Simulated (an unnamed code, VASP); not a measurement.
## Cross-check of GaP between VASP and the unnamed code

Aim: how closely do two programs agree when they are given the same cell, functional and k mesh? The cell is taken from a series of runs on this material, whose earlier steps may have relaxed, scaled, displaced or heated it; both programs get it as it stands.

Program: the unnamed code. Level of theory: plane waves, with VASP 6.6.1 beside it; LDA. Results are calculated unless marked as measured.

## Step 1: Starting point

The structure is hexagonal, space group P6_3mc (No. 186). The conventional cell has a = 3.799 Å, b = 3.799 Å, c = 6.265 Å, α = 90.00°, β = 90.00°, γ = 120.00°. Nearest to Ga lie 4 P at 2.33 to 2.34 Å. Nearest to P lie 4 Ga at 2.33 to 2.34 Å. Farther neighbours are not listed.

Coordinates:

```cif
data_structure
_symmetry_space_group_name_H-M 'P 1'
_symmetry_Int_Tables_number 1
_cell_length_a 3.7991
_cell_length_b 3.7991
_cell_length_c 6.2652
_cell_angle_alpha 90.000
_cell_angle_beta 90.000
_cell_angle_gamma 120.000
_cell_volume 78.31
loop_
_atom_site_label
_atom_site_type_symbol
_atom_site_fract_x
_atom_site_fract_y
_atom_site_fract_z
_atom_site_occupancy
Ga1 Ga 0.66667 0.33333 0.50011 1
Ga2 Ga 0.33333 0.66667 0.00011 1
P3 P 0.66667 0.33333 0.87389 1
P4 P 0.33333 0.66667 0.37389 1
```

## Step 2: VASP: zone-centre phonons, LDA, pair 1

Second derivatives magnify differences that forces hide, and they need a tight electronic threshold.

Lines of VASP's logs that name or quote its potential files are left out.

INCAR

```
SYSTEM = GaP
PREC = Accurate
ENCUT = 500
EDIFF = 1E-08
NELM = 120
ISMEAR = 0
SIGMA = 0.01
LREAL = .FALSE.
ALGO = Normal
GGA = CA
NBANDS = 24
LORBIT = 11
LWAVE = .FALSE.
LCHARG = .FALSE.
ISIF = 2
IBRION = 8
LASPH = .TRUE.
GGA_COMPAT = .FALSE.
EFERMI = MIDGAP
KPAR = 2
```

POSCAR

```
GaP
1.0
    3.7990721873      0.0000000000      0.0000000000
   -1.8995360937      3.2900930250      0.0000000000
    0.0000000000      0.0000000000      6.2651922563
Ga P
2 2
Direct
    0.6666666667      0.3333333333      0.5001089093
    0.3333333333      0.6666666667      0.0001089093
    0.6666666667      0.3333333333      0.8738910907
    0.3333333333      0.6666666667      0.3738910907
```

KPOINTS

```
Automatic mesh
0
Gamma
9 9 4
0 0 0
```

The projector-augmented-wave data sets are Ga_d and P (LDA family, release 64).

Run with:

```bash
$ mpirun -np 2 vasp_std
```

Numbers of over 12 decimals in the logs are rounded to 6 here.

The program printed:

```text
[banner, memory and clock lines left out]
running    2 mpi-ranks, on    1 nodes
 distrk:  each k-point on    1 cores,    2 groups
 distr:  one band on    1 cores,    1 groups

 POSCAR found type information on POSCAR GaP
 POSCAR found :  2 types and       4 ions
 LDA part: xc-table for (Slater(with rela. corr.)+CA(PZ))
 , standard interpolation
 POSCAR, INCAR and KPOINTS ok, starting setup
 FFT: planning ... GRIDC
 FFT: planning ... GRID_SOFT
 FFT: planning ... GRID
 WAVECAR not read
 entering main loop
       N       E                     dE             d eps       ncg     rms          rms(c)
DAV:   1     0.239173503911E+03    0.23917E+03   -0.17299E+04  1752   0.220E+03
DAV:   2     0.470718303762E+01   -0.23447E+03   -0.22779E+03  1888   0.468E+02
DAV:   3    -0.207835921065E+02   -0.25491E+02   -0.25289E+02  2136   0.122E+02
DAV:   4    -0.215263519524E+02   -0.74276E+00   -0.74188E+00  2144   0.227E+01
DAV:   5    -0.215446435199E+02   -0.18292E-01   -0.18288E-01  2280   0.307E+00    0.638E+00
DAV:   6    -0.209774890500E+02    0.56715E+00   -0.99074E-01  2496   0.142E+01    0.388E+00
DAV:   7    -0.208785786453E+02    0.98910E-01   -0.42487E-01  2080   0.353E+00    0.141E+00
DAV:   8    -0.208715954250E+02    0.69832E-02   -0.69127E-02  2288   0.339E+00    0.238E-01
DAV:   9    -0.208709761293E+02    0.61930E-03   -0.93375E-03  2200   0.181E+00    0.772E-02
DAV:  10    -0.208709197521E+02    0.56377E-04   -0.10545E-03  2480   0.400E-01    0.325E-02
DAV:  11    -0.208709500622E+02   -0.30310E-04   -0.17615E-04  2656   0.132E-01    0.286E-02
DAV:  12    -0.208709431922E+02    0.68699E-05   -0.26601E-05  2184   0.525E-02    0.224E-02
DAV:  13    -0.208709433155E+02   -0.12322E-06   -0.12196E-06  2416   0.755E-03    0.215E-02
DAV:  14    -0.208709468657E+02   -0.35503E-05   -0.31550E-06  2040   0.716E-03    0.463E-02
DAV:  15    -0.208709408734E+02    0.59924E-05   -0.42355E-05  2248   0.536E-02    0.176E-02
DAV:  16    -0.208709408219E+02    0.51423E-07   -0.28950E-06  1968   0.105E-02    0.166E-02
DAV:  17    -0.208709406102E+02    0.21174E-06   -0.17275E-07  2080   0.305E-03    0.120E-02
DAV:  18    -0.208709403736E+02    0.23664E-06   -0.45939E-07  1832   0.297E-03    0.244E-03
DAV:  19    -0.208709403677E+02    0.58717E-08   -0.36685E-08  2016   0.111E-03
   1 F= -.20870940E+02 E0= -.20870940E+02  d E =0.000000E+00
 Linear response reoptimize wavefunctions to high precision
DAV:   1    -0.208709403677E+02   -0.29104E-10   -0.11182E-09  1152   0.320E-04
DAV:   2    -0.208709403678E+02   -0.75488E-10   -0.26426E-10   984   0.138E-04
 Linear response DOF=           4
 Linear response progress:
  Degree of freedom:   1/  4
       N       E                     dE             d eps       ncg     rms          rms(c)
RMM:   1    -0.167428239082E+00   -0.16743E+00    0.12654E-01 10240   0.774E+00
RMM:   2    -0.165536618605E+00    0.18916E-02   -0.35914E-02 14394   0.134E+00    0.554E-02
RMM:   3    -0.165885044351E+00   -0.34843E-03   -0.46266E-03 15484   0.370E-01    0.482E-02
RMM:   4    -0.165728668577E+00    0.15638E-03   -0.22291E-04 15959   0.124E-01    0.228E-02
RMM:   5    -0.165730573359E+00   -0.19048E-05   -0.23992E-04 16473   0.421E-02    0.284E-03
RMM:   6    -0.165696248358E+00    0.34325E-04    0.12655E-04 16245   0.165E-02    0.950E-04
RMM:   7    -0.165704452505E+00   -0.82041E-05    0.55355E-05 16510   0.698E-03    0.368E-04
RMM:   8    -0.165707520281E+00   -0.30678E-05    0.24300E-05 16486   0.320E-03    0.330E-05
RMM:   9    -0.165708849990E+00   -0.13297E-05    0.11435E-05 16413   0.149E-03    0.211E-05
RMM:  10    -0.165709170402E+00   -0.32041E-06    0.75877E-06 16530   0.742E-04    0.862E-06
RMM:  11    -0.165709663461E+00   -0.49306E-06    0.24030E-06 16250   0.372E-04    0.508E-06
RMM:  12    -0.165709634019E+00    0.29442E-07    0.27993E-06 16749   0.194E-04    0.555E-06
RMM:  13    -0.165709787925E+00   -0.15391E-06    0.12769E-06 16126   0.102E-04    0.103E-06
RMM:  14    -0.165709788995E+00   -0.10695E-08    0.12697E-06 16087   0.550E-05    0.220E-06
RMM:  15    -0.165709909168E+00   -0.12017E-06    0.73940E-08 14205   0.299E-05    0.370E-07
RMM:  16    -0.165709875601E+00    0.33567E-07    0.40603E-07 11636   0.168E-05    0.533E-07
RMM:  17    -0.165709903807E+00   -0.28206E-07    0.12125E-07  9925   0.970E-06    0.650E-07
RMM:  18    -0.165709907332E+00   -0.35255E-08    0.86893E-08  8966   0.591E-06    0.509E-07
 first order change of Fermi-energy   0.52464E+00
 force on displaced ion       1 direction 1 : -10.258   0.001  -0.000
 Linear response progress:
  Degree of freedom:   2/  4
       N       E                     dE             d eps       ncg     rms          rms(c)
RMM:   1    -0.175876361436E+00   -0.17588E+00    0.13581E-01  2718   0.776E+00
RMM:   2    -0.173058355393E+00    0.28180E-02   -0.29618E-02  3751   0.129E+00    0.818E-02
RMM:   3    -0.173707841113E+00   -0.64949E-03   -0.54633E-03  4049   0.397E-01    0.586E-02
RMM:   4    -0.173486606084E+00    0.22124E-03   -0.68027E-04  4108   0.139E-01    0.190E-02
RMM:   5    -0.173459732007E+00    0.26874E-04   -0.15609E-04  4291   0.475E-02    0.696E-03
RMM:   6    -0.173444169284E+00    0.15563E-04   -0.46707E-05  3964   0.203E-02    0.176E-03
RMM:   7    -0.173440530265E+00    0.36390E-05    0.12656E-05  4055   0.915E-03    0.998E-04
RMM:   8    -0.173443453077E+00   -0.29228E-05    0.92871E-06  4191   0.399E-03    0.217E-04
RMM:   9    -0.173449236745E+00   -0.57837E-05   -0.45845E-05  4151   0.169E-03    0.955E-05
RMM:  10    -0.173446137571E+00    0.30992E-05   -0.15490E-05  4255   0.770E-04    0.414E-05
RMM:  11    -0.173444566078E+00    0.15715E-05   -0.40365E-07  4195   0.328E-04    0.180E-05
RMM:  12    -0.173444637101E+00   -0.71023E-07   -0.15298E-06  3935   0.165E-04    0.675E-06
RMM:  13    -0.173444622430E+00    0.14670E-07   -0.14235E-06  4418   0.791E-05    0.450E-06
RMM:  14    -0.173444608261E+00    0.14169E-07   -0.11418E-06  4108   0.373E-05    0.131E-06
RMM:  15    -0.173444507744E+00    0.10052E-06   -0.12792E-07  4002   0.193E-05    0.696E-07
RMM:  16    -0.173444518526E+00   -0.10782E-07   -0.22709E-07  3644   0.985E-06    0.256E-07
RMM:  17    -0.173444506469E+00    0.12057E-07   -0.11377E-07  2633   0.527E-06    0.214E-07
RMM:  18    -0.173444503494E+00    0.29748E-08   -0.86715E-08  2350   0.311E-06    0.494E-08
 first order change of Fermi-energy   0.95622E+00
 force on displaced ion       1 direction 3 :   0.000  -0.000 -12.318
 Linear response progress:
  Degree of freedom:   3/  4
       N       E                     dE             d eps       ncg     rms          rms(c)
RMM:   1    -0.521128591769E-01   -0.52113E-01    0.18325E-03 17445   0.154E+00
RMM:   2    -0.477903207254E-01    0.43225E-02   -0.72997E-03 13786   0.511E-01    0.121E-01
RMM:   3    -0.479436665004E-01   -0.15335E-03   -0.64327E-04 15329   0.157E-01    0.581E-02
RMM:   4    -0.481800892980E-01   -0.23642E-03   -0.77335E-05 14829   0.644E-02    0.134E-02
RMM:   5    -0.482241788226E-01   -0.44090E-04   -0.53889E-06 15884   0.245E-02    0.721E-03
RMM:   6    -0.481998517694E-01    0.24327E-04    0.14814E-06 15199   0.887E-03    0.362E-03
RMM:   7    -0.482032993638E-01   -0.34476E-05   -0.85559E-07 15912   0.302E-03    0.280E-03
RMM:   8    -0.482021500426E-01    0.11493E-05   -0.19754E-06 15291   0.135E-03    0.406E-04
RMM:   9    -0.482011910051E-01    0.95904E-06   -0.18494E-07 15811   0.436E-04    0.447E-05
RMM:  10    -0.482006846653E-01    0.50634E-06    0.40197E-07 15392   0.157E-04    0.319E-05
RMM:  11    -0.482008058932E-01   -0.12123E-06   -0.69578E-09 15946   0.608E-05    0.166E-05
RMM:  12    -0.482008159773E-01   -0.10084E-07   -0.50064E-09 15519   0.262E-05    0.133E-06
RMM:  13    -0.482008169910E-01   -0.10138E-08   -0.80075E-09 15604   0.104E-05    0.217E-06
 first order change of Fermi-energy   0.38422E+00
 force on displaced ion       3 direction 1 : -10.689  -0.001  -0.001
 Linear response progress:
  Degree of freedom:   4/  4
       N       E                     dE             d eps       ncg     rms          rms(c)
RMM:   1    -0.692739390008E-01   -0.69274E-01   -0.17502E-02  5539   0.174E+00
RMM:   2    -0.600840380397E-01    0.91899E-02   -0.12331E-02  3533   0.850E-01    0.115E-01
RMM:   3    -0.599454548424E-01    0.13858E-03   -0.13392E-03  3585   0.359E-01    0.568E-02
RMM:   4    -0.600519287547E-01   -0.10647E-03   -0.42984E-04  4016   0.124E-01    0.190E-02
RMM:   5    -0.600954773642E-01   -0.43549E-04   -0.11552E-04  4084   0.453E-02    0.874E-03
RMM:   6    -0.601049741091E-01   -0.94967E-05   -0.12183E-04  4114   0.179E-02    0.456E-03
RMM:   7    -0.601053655451E-01   -0.39144E-06   -0.10729E-04  3909   0.106E-02    0.880E-04
RMM:   8    -0.601017608416E-01    0.36047E-05   -0.59683E-05  3742   0.497E-03    0.451E-04
RMM:   9    -0.601006174826E-01    0.11434E-05   -0.42826E-05  4004   0.230E-03    0.862E-05
RMM:  10    -0.600976890677E-01    0.29284E-05   -0.15290E-05  4016   0.949E-04    0.607E-05
RMM:  11    -0.600967772303E-01    0.91184E-06   -0.68736E-06  4198   0.328E-04    0.300E-05
RMM:  12    -0.600963656138E-01    0.41162E-06   -0.24851E-06  4169   0.119E-04    0.120E-05
RMM:  13    -0.600962600938E-01    0.10552E-06   -0.13713E-06  4127   0.468E-05    0.225E-06
RMM:  14    -0.600961646354E-01    0.95458E-07   -0.45852E-07  4017   0.181E-05    0.637E-07
RMM:  15    -0.600961445747E-01    0.20061E-07   -0.25704E-07  3426   0.724E-06    0.663E-07
RMM:  16    -0.600961289455E-01    0.15629E-07   -0.89762E-08  3135   0.350E-06    0.111E-07
RMM:  17    -0.600961252527E-01    0.36928E-08   -0.52818E-08  2205   0.176E-06    0.754E-08
 first order change of Fermi-energy  -0.95627E+00
 force on displaced ion       3 direction 3 :   0.000  -0.000 -13.132
 Linear response finished
```

OUTCAR, selected parts (step 2):

```text
ion  position               nearest neighbor table
   1  0.667  0.333  0.500-   4 2.33   4 2.33   4 2.33   3 2.34
   2  0.333  0.667  0.000-   3 2.33   3 2.33   3 2.33   4 2.34
   3  0.667  0.333  0.874-   2 2.33   2 2.33   2 2.33   1 2.34
   4  0.333  0.667  0.374-   1 2.33   1 2.33   1 2.33   2 2.34

  LATTYP: Found a hexagonal cell.
 ALAT       =     3.7990721873
 C/A-ratio  =     1.6491374597

 Subroutine GETGRP returns: Found 12 space group operations
 (whereof  6 operations were pure point group operations)

The static configuration has the point symmetry C_3v.
 The point group associated with its full space group is C_6v.

 Found     36 irreducible k-points:

   k-points           NKPTS =     36   k-points in BZ     NKDIM =     36   number of bands    NBANDS=     24

   dimension x,y,z NGX =    28 NGY =   28 NGZ =   48
   dimension x,y,z NGXF=    56 NGYF=   56 NGZF=   96

   ENCUT  =  500.0 eV  36.75 Ry    6.06 a.u.   6.93  6.93 11.42*2*pi/ulx,y,z

   NELECT =      36.0000    total number of electrons

 k-points in reciprocal lattice and weights: Automatic mesh
   0.00000000  0.00000000  0.00000000       0.003
   0.11111111  0.00000000  0.00000000       0.019
   0.22222222 -0.00000000  0.00000000       0.019
   0.33333333  0.00000000  0.00000000       0.019
   0.44444444 -0.00000000  0.00000000       0.019
   0.11111111  0.11111111  0.00000000       0.019
   0.22222222  0.11111111  0.00000000       0.037
   0.33333333  0.11111111  0.00000000       0.037
   0.44444444  0.11111111  0.00000000       0.019
[...]
0.33333333  0.22222222  0.50000000       0.037
   0.33333333  0.33333333  0.50000000       0.006

 average (electrostatic) potential at core
       1 -66.2650       2 -66.2650       3 -84.3027       4 -84.3027

  Total        0.0497565      0.0497565      0.0562312     -0.0000000      0.0000000      0.0000000
  in kB        1.0179833      1.0179833      1.1504512     -0.0000000      0.0000000      0.0000000
  external PRESSURE =       1.0621393 kB  Pullay stress =       0.0000000 kB

  energy-cutoff  :      500.00
  volume of cell :       78.31
      direct lattice vectors                 reciprocal lattice vectors
     3.799072187  0.000000000  0.000000000     0.263222163  0.151971387  0.000000000
    -1.899536094  3.290093025  0.000000000     0.000000000  0.303942774  0.000000000
     0.000000000  0.000000000  6.265192256     0.000000000  0.000000000  0.159612021

 POSITION                                       TOTAL-FORCE (eV/Angst)
 -----------------------------------------------------------------------------------
      1.89954      1.09670      3.13328         0.000000     -0.000000      0.000605
     -0.00000      2.19340      0.00068         0.000000      0.000000      0.000605
      1.89954      1.09670      5.47510         0.000000      0.000000     -0.000605
     -0.00000      2.19340      2.34250        -0.000000     -0.000000     -0.000605
 -----------------------------------------------------------------------------------
    total drift:                                0.000000      0.000000      0.000052

 Eigenvectors and eigenvalues of the dynamical matrix
 ----------------------------------------------------

   1 f  =   11.271387 THz    70.820210 2PiTHz  375.972984 cm-1    46.614688 meV
             X         Y         Z           dx          dy          dz
      1.899536  1.096698  3.133278     0.000000   -0.000000    0.103891
     -0.000000  2.193395  0.000682     0.000000   -0.000000   -0.103891
      1.899536  1.096698  5.475096    -0.000000    0.000000   -0.699433
     -0.000000  2.193395  2.342500    -0.000000    0.000000    0.699433

   2 f  =   10.989111 THz    69.046624 2PiTHz  366.557301 cm-1    45.447293 meV
             X         Y         Z           dx          dy          dz
      1.899536  1.096698  3.133278    -0.309622    0.240748   -0.000000
     -0.000000  2.193395  0.000682    -0.309622    0.240748   -0.000000
      1.899536  1.096698  5.475096     0.464478   -0.361157    0.000000
     -0.000000  2.193395  2.342500     0.464478   -0.361157    0.000000

   3 f  =   10.989111 THz    69.046624 2PiTHz  366.557301 cm-1    45.447293 meV
             X         Y         Z           dx          dy          dz
      1.899536  1.096698  3.133278    -0.240748   -0.309622    0.000000
     -0.000000  2.193395  0.000682    -0.240748   -0.309622    0.000000
      1.899536  1.096698  5.475096     0.361157    0.464478   -0.000000
     -0.000000  2.193395  2.342500     0.361157    0.464478   -0.000000

   4 f  =   10.868227 THz    68.287081 2PiTHz  362.525016 cm-1    44.947353 meV
             X         Y         Z           dx          dy          dz
      1.899536  1.096698  3.133278    -0.000000    0.000000    0.391573
     -0.000000  2.193395  0.000682     0.000000    0.000000    0.391573
      1.899536  1.096698  5.475096    -0.000000   -0.000000   -0.588787
     -0.000000  2.193395  2.342500     0.000000   -0.000000   -0.588787

   5 f  =   10.708241 THz    67.281861 2PiTHz  357.188463 cm-1    44.285705 meV
             X         Y         Z           dx          dy          dz
      1.899536  1.096698  3.133278    -0.290221    0.225664    0.000000
     -0.000000  2.193395  0.000682     0.290221   -0.225664    0.000000
      1.899536  1.096698  5.475096    -0.476840    0.370772   -0.000000
     -0.000000  2.193395  2.342500     0.476840   -0.370772   -0.000000

   6 f  =   10.708241 THz    67.281861 2PiTHz  357.188463 cm-1    44.285705 meV
             X         Y         Z           dx          dy          dz
      1.899536  1.096698  3.133278     0.225664    0.290221    0.000000
     -0.000000  2.193395  0.000682    -0.225664   -0.290221    0.000000
      1.899536  1.096698  5.475096     0.370772    0.476840   -0.000000
     -0.000000  2.193395  2.342500    -0.370772   -0.476840   -0.000000

   7 f  =    6.959955 THz    43.730687 2PiTHz  232.159111 cm-1    28.784048 meV
             X         Y         Z           dx          dy          dz
      1.899536  1.096698  3.133278    -0.000000   -0.000000    0.699433
     -0.000000  2.193395  0.000682     0.000000    0.000000   -0.699433
      1.899536  1.096698  5.475096    -0.000000   -0.000000    0.103891
     -0.000000  2.193395  2.342500    -0.000000    0.000000   -0.103891

   8 f  =    2.272463 THz    14.278305 2PiTHz   75.801200 cm-1     9.398147 meV
             X         Y         Z           dx          dy          dz
      1.899536  1.096698  3.133278    -0.476838    0.370774    0.000000
     -0.000000  2.193395  0.000682     0.476838   -0.370774    0.000000
      1.899536  1.096698  5.475096     0.290220   -0.225666    0.000000
     -0.000000  2.193395  2.342500    -0.290220    0.225666    0.000000

   9 f  =    2.272463 THz    14.278305 2PiTHz   75.801200 cm-1     9.398147 meV
             X         Y         Z           dx          dy          dz
      1.899536  1.096698  3.133278     0.370774    0.476838   -0.000000
     -0.000000  2.193395  0.000682    -0.370774   -0.476838   -0.000000
      1.899536  1.096698  5.475096    -0.225666   -0.290220   -0.000000
     -0.000000  2.193395  2.342500     0.225666    0.290220   -0.000000

  10 f/i=    0.000660 THz     0.004145 2PiTHz    0.022007 cm-1     0.002729 meV
             X         Y         Z           dx          dy          dz
      1.899536  1.096698  3.133278     0.090832   -0.581312    0.000000
     -0.000000  2.193395  0.000682     0.090832   -0.581312    0.000000
      1.899536  1.096698  5.475096     0.060549   -0.387504    0.000000
     -0.000000  2.193395  2.342500     0.060549   -0.387504    0.000000

  11 f/i=    0.000660 THz     0.004145 2PiTHz    0.022007 cm-1     0.002729 meV
             X         Y         Z           dx          dy          dz
      1.899536  1.096698  3.133278     0.581312    0.090832   -0.000000
     -0.000000  2.193395  0.000682     0.581312    0.090832   -0.000000
      1.899536  1.096698  5.475096     0.387504    0.060549   -0.000000
     -0.000000  2.193395  2.342500     0.387504    0.060549   -0.000000

  12 f/i=    0.011042 THz     0.069379 2PiTHz    0.368321 cm-1     0.045666 meV
             X         Y         Z           dx          dy          dz
      1.899536  1.096698  3.133278    -0.000000   -0.000000   -0.588787
     -0.000000  2.193395  0.000682    -0.000000   -0.000000   -0.588787
      1.899536  1.096698  5.475096    -0.000000   -0.000000   -0.391573
     -0.000000  2.193395  2.342500    -0.000000   -0.000000   -0.391573

 ELASTIC MODULI CONTR FROM IONIC RELAXATION (kBar)
 Direction    XX          YY          ZZ          XY          YZ          ZX
 --------------------------------------------------------------------------------
 XX        -310.8022    123.2118    166.0719      0.0000      0.0000     -0.0000
 YY         123.2118   -310.8022    166.0719      0.0000      0.0000      0.0000
 ZZ         166.0719    166.0719   -294.0436     -0.0000      0.0000     -0.0000
 XY           0.0000      0.0000     -0.0000   -217.0070     -0.0000      0.0000
 YZ          -0.0000      0.0000      0.0000     -0.0000    -93.8664      0.0000
 ZX          -0.0000      0.0000     -0.0000     -0.0000      0.0000   -115.1971
 --------------------------------------------------------------------------------
```

[end of part 1 of 2]

[Lines on the potential files, build, host, timing and source positions are cut from VASP's logs without a mark.]

[Logs are printed without paths, hosts, clocks, repeated set-up lines and the standing remarks that a program may print on its own settings, such as how far it seeks lower states.]

[Hosts, paths, dates, database ids (printed as entryN), source tags and the programs' standing remarks are cut or masked in the printed files.]

[VASP runs that did not converge can be left out without a line of their own.]
